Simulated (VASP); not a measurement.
Write an ASE script for VASP 6.6.1 that does the following.

```
Task                   : single point
Functional             : PBE
Potentials or basis    : VASP PAW PBE potentials, release 64 (Zn, Ni)
Cutoff                 : 520 eV
k mesh                 : 9 × 9 × 5
Occupations            : methfessel-paxton, width 0.2 eV
Spin                   : collinear spin, antiferromagnetic start
Starting moments       : [0.0, 0.0, 1.0, -1.0] μB
Hubbard terms          : Ni d U = 7 eV, J = 1.0 eV
LDAUTYPE               : 2
Hund's J               : 1
Supercell matrix       : [1, 0, 0, 0, 1, 0, 0, 0, 2]
Further INCAR settings : ALGO = Normal; EDIFF = 1.00e-06
```

The structure of ZnNi lies in POSCAR:

```
ZnNi
1.0
    2.9083000000      0.0000000000      0.0000000000
    0.0000000000      2.9083000000      0.0000000000
    0.0000000000      0.0000000000      5.8166000000
Zn Ni
2 2
Direct
    0.5000000000      0.5000000000      0.2500000000
    0.5000000000      0.5000000000      0.7500000000
    0.0000000000      0.0000000000      0.0000000000
    0.0000000000      0.0000000000      0.5000000000
```

The input as run:

run.py

```python
from ase.calculators.vasp import Vasp
from ase.dft.bandgap import bandgap
from ase.io import read

atoms = read('POSCAR')
atoms.set_initial_magnetic_moments([0.0, 0.0, 1.0, -1.0])
calc = Vasp(
    directory='calc',
    xc='pbe',
    pp='PBE',
    setups='recommended',
    prec='Accurate',
    encut=520,
    ediff=1e-06,
    ismear=1,
    sigma=0.2,
    lreal=False,
    lasph=True,
    nelm=150,
    algo='Normal',
    isif=2,
    lwave=False,
    lcharg=False,
    ispin=2,
    lorbit=11,
    lmaxmix=4,
    ldautype=2,
    ldauprint=1,
    ldau_luj={'Ni': {'L': 2, 'U': 7, 'J': 1.0}},
    kpts=[9, 9, 5],
    gamma=True,
)
atoms.calc = calc

print('energy (eV):', atoms.get_potential_energy())
print('free energy (eV):', atoms.get_potential_energy(force_consistent=True))
print('forces (eV/A):')
print(atoms.get_forces())
print('stress (eV/A^3, Voigt):', atoms.get_stress())
print('Fermi level (eV):', calc.get_fermi_level())
print('moment (muB):', atoms.get_magnetic_moment())
print('site moments (muB):', atoms.get_magnetic_moments())
gap, top, bottom = bandgap(calc)
print('band gap (eV):', gap, 'from (spin, k, band)', top, 'to', bottom)
```

Potentials or basis: VASP PAW PBE potentials, release 64 (Zn, Ni).

Command:

```sh
$ python run.py
```

It gave:

```
Pressure                                              : -7.6 GPa
Band gap on the k mesh                                : none (metal or under the smearing width)
Net moment                                            : 0.00 μB per cell
Site moments                                          : Zn +0.00; Ni +0.16, -0.16 μB
Valence electrons inside the program's atomic spheres : Zn 10.83; Ni 9.50
```

Caveat: the U is typed as a test and isn't derived for this compound.

Wall time 3.2 min on 1 thread of AMD EPYC 7R43 64-Core Processor (Zen 3), on a shared host, peak memory 0.2 GiB.
